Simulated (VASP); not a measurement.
# InBi (P4/nmm) in VASP: single point with PBEsol

Aim: the single point of InBi with PBEsol.

Everything below comes from runs of VASP 6.6.1. Logs are shortened: lines on timing, memory, paths and dates and some standing lists are left out, and cuts for length are marked.

## (1) The cell of the first run

The structure is tetragonal, space group P4/nmm (No. 129). The conventional cell has a = 4.880 Å, b = 4.880 Å, c = 4.911 Å, α = 90.00°, β = 90.00°, γ = 90.00°. In (site symmetry -4m2) is surrounded by 4 Bi at 3.13 Å and 4 In at 3.45 Å. Around Bi (site symmetry 4mm) lie 4 In at 3.13 Å and 4 Bi at 3.59 Å.

## (2) Single point, PBEsol (relaxed again under DFT PBEsol, scalar-relativistic, plane waves, PAW)

Input file INCAR:

```
PREC = Accurate
ENCUT = 520
EDIFF = 1E-6
ISMEAR = 0
SIGMA = 0.1
LREAL = F
LASPH = T
NELM = 100
ALGO = Fast
ISIF = 2
LWAVE = F
LCHARG = F
GGA = PS
NBANDS = 36
```

Input file KPOINTS:

```
regular mesh
0
Gamma
  8 8 10
```

Input file POSCAR:

```
InBi
1.0
    4.8800060405      0.0000000000      0.0000000000
    0.0000000000      4.8800060405      0.0000000000
    0.0000000000      0.0000000000      4.9107628796
In Bi
2 2
Direct
    0.0000000000      0.0000000000      0.0000000000
    0.5000000000      0.5000000000      0.0000000000
    0.0000000000      0.5000000000      0.3977272398
    0.5000000000      0.0000000000      0.6022727602
```

Potentials or basis: VASP PAW PBE potentials, release 64 (In_d, Bi_d).

The run is started by

```sh
$ cat potpaw_PBE.64/In_d/POTCAR potpaw_PBE.64/Bi_d/POTCAR > POTCAR
$ mpirun -np 1 vasp_std > vasp.out
```

OUTCAR:

```text
PREC = Accurate
   ENCUT = 520
   EDIFF = 1E-6
   ISMEAR = 0
   LREAL = F
   LASPH = T
   NELM = 100
   ISIF = 2
   GGA = PS

 ion  position               nearest neighbor table
   1  0.000  0.000  0.000-   3 3.13   4 3.13   3 3.13   4 3.13   2 3.45   2 3.45   2 3.45   2 3.45
                             4 3.83   4 3.83   3 3.83   3 3.83
   2  0.500  0.500  0.000-   3 3.13   4 3.13   4 3.13   3 3.13   1 3.45   1 3.45   1 3.45   1 3.45
                             4 3.83   4 3.83   3 3.83   3 3.83
   3  0.000  0.500  0.398-   1 3.13   2 3.13   1 3.13   2 3.13   4 3.59   4 3.59   4 3.59   4 3.59
                             2 3.83   1 3.83   2 3.83   1 3.83
   4  0.500  0.000  0.602-   1 3.13   2 3.13   2 3.13   1 3.13   3 3.59   3 3.59   3 3.59   3 3.59
                             1 3.83   2 3.83   1 3.83   2 3.83

  LATTYP: Found a simple tetragonal cell.
 ALAT       =     4.8800060405
 C/A-ratio  =     1.0063026232

  Lattice vectors:

 A1 = (   4.8800060405,   0.0000000000,   0.0000000000)
 A2 = (   0.0000000000,   4.8800060405,   0.0000000000)
 A3 = (   0.0000000000,   0.0000000000,   4.9107628796)

Analysis of symmetry for initial positions (statically):
=====================================================================
 Subroutine PRICEL returns:
 Original cell was already a primitive cell.

 Routine SETGRP: Setting up the symmetry group for a
 simple tetragonal supercell.

 Subroutine GETGRP returns: Found 16 space group operations
 (whereof  8 operations were pure point group operations)
 out of a pool of 16 trial point group operations.

The static configuration has the point symmetry D_2d.
 The point group associated with its full space group is D_4h.

Analysis of symmetry for dynamics (positions and initial velocities):
=====================================================================
 Subroutine PRICEL returns:
 Original cell was already a primitive cell.

 Routine SETGRP: Setting up the symmetry group for a
 simple tetragonal supercell.

 Subroutine GETGRP returns: Found 16 space group operations
 (whereof  8 operations were pure point group operations)
 out of a pool of 16 trial point group operations.

The dynamic configuration has the point symmetry D_2d.
 The point group associated with its full space group is D_4h.

 Subroutine INISYM returns: Found 16 space group operations
 (whereof  8 operations are pure point group operations),
 and found     1 'primitive' translations

----------------------------------------------------------------------------------------

                                     Primitive cell

  volume of cell :     116.9472

  direct lattice vectors                    reciprocal lattice vectors
     4.880006040  0.000000000  0.000000000     0.204917779  0.000000000  0.000000000
     0.000000000  4.880006040  0.000000000     0.000000000  0.204917779  0.000000000
     0.000000000  0.000000000  4.910762880     0.000000000  0.000000000  0.203634349

  length of vectors
     4.880006040  4.880006040  4.910762880     0.204917779  0.204917779  0.203634349

  position of ions in fractional coordinates (direct lattice)
     0.000000000  0.000000000  0.000000000
     0.500000000  0.500000000  0.000000000
     0.000000000  0.500000000  0.397727240
     0.500000000  0.000000000  0.602272760

  ion indices of the primitive-cell ions
   primitive index   ion index
                 1           1
                 2           2
                 3           3
                 4           4

----------------------------------------------------------------------------------------

 KPOINTS: regular mesh

Automatic generation of k-mesh.
 Grid dimensions read from file:
 generate k-points for:    8    8   10

 Generating k-lattice:

  Cartesian coordinates                     Fractional coordinates (reciprocal lattice)
     0.025614722  0.000000000  0.000000000     0.125000000  0.000000000  0.000000000
     0.000000000  0.025614722  0.000000000     0.000000000  0.125000000  0.000000000
     0.000000000  0.000000000  0.020363435     0.000000000  0.000000000  0.100000000

  Length of vectors
     0.025614722  0.025614722  0.020363435

  Shift w.r.t. Gamma in fractional coordinates (k-lattice)
     0.000000000  0.000000000  0.000000000

 Subroutine IBZKPT returns following result:
 ===========================================

 Found     90 irreducible k-points:

 Following reciprocal coordinates:
            Coordinates               Weight
  0.000000  0.000000  0.000000      1.000000
  0.125000  0.000000  0.000000      4.000000
  0.250000  0.000000  0.000000      4.000000
  0.375000  0.000000  0.000000      4.000000
  0.500000  0.000000  0.000000      2.000000
  0.125000  0.125000  0.000000      4.000000
[... 16 lines left out ...]
  0.375000  0.125000  0.100000     16.000000
  0.500000  0.125000  0.100000      8.000000
 [... further k-points ...]
   k-points           NKPTS =     90   k-points in BZ     NKDIM =     90   number of bands    NBANDS=     36
   number of dos      NEDOS =    301   number of ions     NIONS =      4
   total plane-waves  NPLWV =  51840
   dimension x,y,z NGX =    36 NGY =   36 NGZ =   40
   dimension x,y,z NGXF=    72 NGYF=   72 NGZF=   80
   ions per type =               2   2
   NGX,Y,Z   is equivalent  to a cutoff of  12.26, 12.26, 13.54 a.u.
   NGXF,Y,Z  is equivalent  to a cutoff of  24.53, 24.53, 27.08 a.u.
 SYSTEM =  unknown system
   PREC   = accura    normal or accurate (medium, high low for compatibility)
   ISTART =      0    job   : 0-new  1-cont  2-samecut
   ICHARG =      2    charge: 1-file 2-atom 10-const
   ISPIN  =      1    spin polarized calculation?
   LNONCOLLINEAR =      F non collinear calculations
   LSORBIT =      F    spin-orbit coupling
   LASPH  =      T    aspherical Exc in radial PAW
   ENCUT  =  520.0 eV  38.22 Ry    6.18 a.u.   9.07  9.07  9.13*2*pi/ulx,y,z
   NELM   =    100;   NELMIN=  2; NELMDL= -5     # of ELM steps
   EDIFF  = 0.1E-05   stopping-criterion for ELM
   LREAL  =      F    real-space projection
[... 7 lines left out ...]
   TEBEG  =    0.0;   TEEND  =   0.0 temperature during run
   PSTRESS=    0.0 pullay stress
   NELECT =      56.0000    total number of electrons
   NUPDOWN=      -1.0000    fix difference up-down
   EMIN   =  10.00;   EMAX   =-10.00  energy-range for DOS
   EFERMI =   0.00;   METHOD = LEGACY
   ISMEAR =     0;   SIGMA  =   0.10  broadening in eV -4-tet -1-fermi 0-gaus
   EFERMI_NEDOS =   21; number of points for ismear=-14 and -15
   IALGO  =     68    algorithm
   IMIX   =      4    mixing-type and parameters
     AMIX     =   0.40;   BMIX     =  1.00
     AMIX_MAG =   1.60;   BMIX_MAG =  1.00
  volume/ion in A,a.u.               =      29.24       197.30
  Fermi-wavevector in a.u.,A,eV,Ry     =   1.280779  2.420322 22.318935  1.640395
  Thomas-Fermi vector in A             =   2.413187
   LORBIT       =      0    0 simple, 1 ext, 2 COOP (PROOUT), +10 PAW based schemes
   GGA     = PS    functional components
   LHFCALC =     F    Hartree Fock is set to
   AEXX    =    0.0000 exact exchange contribution
   IVDW    =     0    specifies the selected vdW correction
   LEPSILON=     F    determine dielectric tensor
   LRPA    =     F    only Hartree local field effects (RPA)
 non-spin polarized calculation
 RMM-DIIS sequential band-by-band and
 Gauss-broadening in eV      SIGMA  =   0.10
  energy-cutoff  :      520.00
  volume of cell :      116.95
 maximum number of plane-waves:      3182
   NGX = 19   NGY = 19   NGZ = 19

 number of electron      55.9999975 magnetization

 Free energy of the ion-electron system (eV)
  ---------------------------------------------------
  ext. energy  EPLUGINS =         0.00000000
  ---------------------------------------------------
  free energy    TOTEN  =       -14.62992218 eV

  energy without entropy =      -14.62575574  energy(sigma->0) =      -14.62783896

 E-fermi :   7.1941     XC(G=0): -10.2666

 val. band max:        7.1547963056   @ k =   0.2500   0.0000   0.0000
 cond. band min:       7.1942576444   @ k =   0.1250   0.0000   0.3000
 fundamental gap:      0.0394613388
 Fermi energy:         7.1941430082

 k-point     1 :       0.0000    0.0000    0.0000
  band No.  band energies     occupation
      1     -15.4683      2.00000
      2     -15.4426      2.00000
      3     -15.3993      2.00000
      4     -15.3993      2.00000
      5     -15.3981      2.00000
      6     -15.3979      2.00000
[... 28 lines left out ...]
     35      13.3120      0.00000
     36      13.3400      0.00000

 k-point     2 :       0.1250    0.0000    0.0000
  band No.  band energies     occupation
      1     -15.4657      2.00000
      2     -15.4399      2.00000
      3     -15.4080      2.00000
      4     -15.4013      2.00000
      5     -15.4005      2.00000
      6     -15.3968      2.00000
[... 28 lines left out ...]
     35      12.9645      0.00000
     36      13.0158      0.00000

 k-point     3 :       0.2500    0.0000    0.0000
  band No.  band energies     occupation
      1     -15.4581      2.00000
      2     -15.4324      2.00000
      3     -15.4150      2.00000
      4     -15.4079      2.00000
      5     -15.4072      2.00000
      6     -15.3894      2.00000
[... 28 lines left out ...]
     35      12.7168      0.00000
     36      13.5837      0.00000

 k-point     4 :       0.3750    0.0000    0.0000
  band No.  band energies     occupation
      1     -15.4466      2.00000
      2     -15.4236      2.00000
      3     -15.4193      2.00000
      4     -15.4191      2.00000
      5     -15.4102      2.00000
      6     -15.3934      2.00000
[... 28 lines left out ...]
     35      12.3176      0.00000
     36      12.5788      0.00000

 k-point     5 :       0.5000    0.0000    0.0000
  band No.  band energies     occupation
      1     -15.4329      2.00000
      2     -15.4329      2.00000
      3     -15.4206      2.00000
      4     -15.4206      2.00000
      5     -15.4038      2.00000
      6     -15.4038      2.00000
[... 655 lines left out ...]
 k-point    22 :       0.2500    0.1250    0.1000
  band No.  band energies     occupation
      1     -15.4551      2.00000
      2     -15.4300      2.00000
      3     -15.4155      2.00000
      4     -15.4133      2.00000
      5     -15.4003      2.00000
      6     -15.3958      2.00000
[... 28 lines left out ...]
     35      12.3843      0.00000
     36      13.6921      0.00000

 k-point    23 :       0.3750    0.1250    0.1000
  band No.  band energies     occupation
      1     -15.4440      2.00000
      2     -15.4246      2.00000
      3     -15.4194      2.00000
      4     -15.4172      2.00000
      5     -15.4059      2.00000
      6     -15.3944      2.00000
[... 28 lines left out ...]
     35      12.3313      0.00000
     36      13.5514      0.00000

 k-point    24 :       0.5000    0.1250    0.1000
  band No.  band energies     occupation
      1     -15.4325      2.00000
      2     -15.4325      2.00000
      3     -15.4176      2.00000
      4     -15.4176      2.00000
      5     -15.4033      2.00000
      6     -15.4033      2.00000
[... 28 lines left out ...]
     35      12.4743      0.00000
     36      12.4743      0.00000

 [... further k-points ...]

------------------------ aborting loop because EDIFF is reached ----------------------------------------

  FORCE on cell =-STRESS in cart. coord.  units (eV):
  Direction    XX          YY          ZZ          XY          YZ          ZX
  --------------------------------------------------------------------------------------
  -------------------------------------------------------------------------------------
  Total        0.0064835      0.0064835     -0.0089654      0.0000000     -0.0000000     -0.0000000
  in kB        0.0888245      0.0888245     -0.1228263      0.0000000     -0.0000000     -0.0000000
  external PRESSURE =       0.0182742 kB  Pullay stress =       0.0000000 kB

 VOLUME and BASIS-vectors are now :
 -----------------------------------------------------------------------------
  energy-cutoff  :      520.00
  volume of cell :      116.95
      direct lattice vectors                 reciprocal lattice vectors
     4.880006040  0.000000000  0.000000000     0.204917779  0.000000000  0.000000000
     0.000000000  4.880006040  0.000000000     0.000000000  0.204917779  0.000000000
     0.000000000  0.000000000  4.910762880     0.000000000  0.000000000  0.203634349

 POSITION                                       TOTAL-FORCE (eV/Angst)
 -----------------------------------------------------------------------------------
      0.00000      0.00000      0.00000         0.000000      0.000000      0.000000
      2.44000      2.44000      0.00000         0.000000     -0.000000      0.000000
      0.00000      2.44000      1.95314         0.000000     -0.000000      0.002481
      2.44000      0.00000      2.95762         0.000000     -0.000000     -0.002481
 -----------------------------------------------------------------------------------
    total drift:                                0.000000      0.000000      0.000000

  FREE ENERGIE OF THE ION-ELECTRON SYSTEM (eV)
  ---------------------------------------------------
  free  energy   TOTEN  =       -14.6299221759 eV

  energy  without entropy=      -14.6257557388  energy(sigma->0) =      -14.62783896
```

Wall time 3.7 min (1 thread of Intel Xeon Platinum 8488C (Sapphire Rapids), shared host); peak memory 0.43 GiB.

Results:

| Quantity | Value |
| --- | --- |
| Free energy | -14.6299 eV |
| Pressure | 0.0 GPa |
| Band gap on the k mesh | none (metal or under the smearing width) |

Forces on the atoms (eV/Å):
```
In   0.000  0.000  0.000
In   0.000  0.000  0.000
Bi   0.000  0.000  0.002
Bi   0.000  0.000 -0.002
```

Levels at points of the mesh, in eV from the Fermi level:
```
           k point  band 26  band 27  band 28  band 29  band 30  band 31
(0.00, 0.00, 0.00)    -2.62    -2.36     0.72     1.24     1.24     2.95
(0.50, 0.00, 0.00)    -2.08    -1.66    -1.66     1.15     1.15     2.89
(0.50, 0.50, 0.00)    -1.28     0.10     0.10     0.34     0.34     0.53
(0.00, 0.00, 0.50)    -2.01    -1.19    -1.19    -0.97     0.99     2.63
(0.50, 0.00, 0.50)    -1.24    -0.86    -0.86     0.04     0.04     1.85
(0.50, 0.50, 0.50)    -4.33    -3.81    -3.81     4.40     4.40     5.60
```

Caveat: the PAW data sets were made with another functional, which shifts forces and pressure a little; spin-orbit coupling is left out, which moves the levels of the heavy elements.
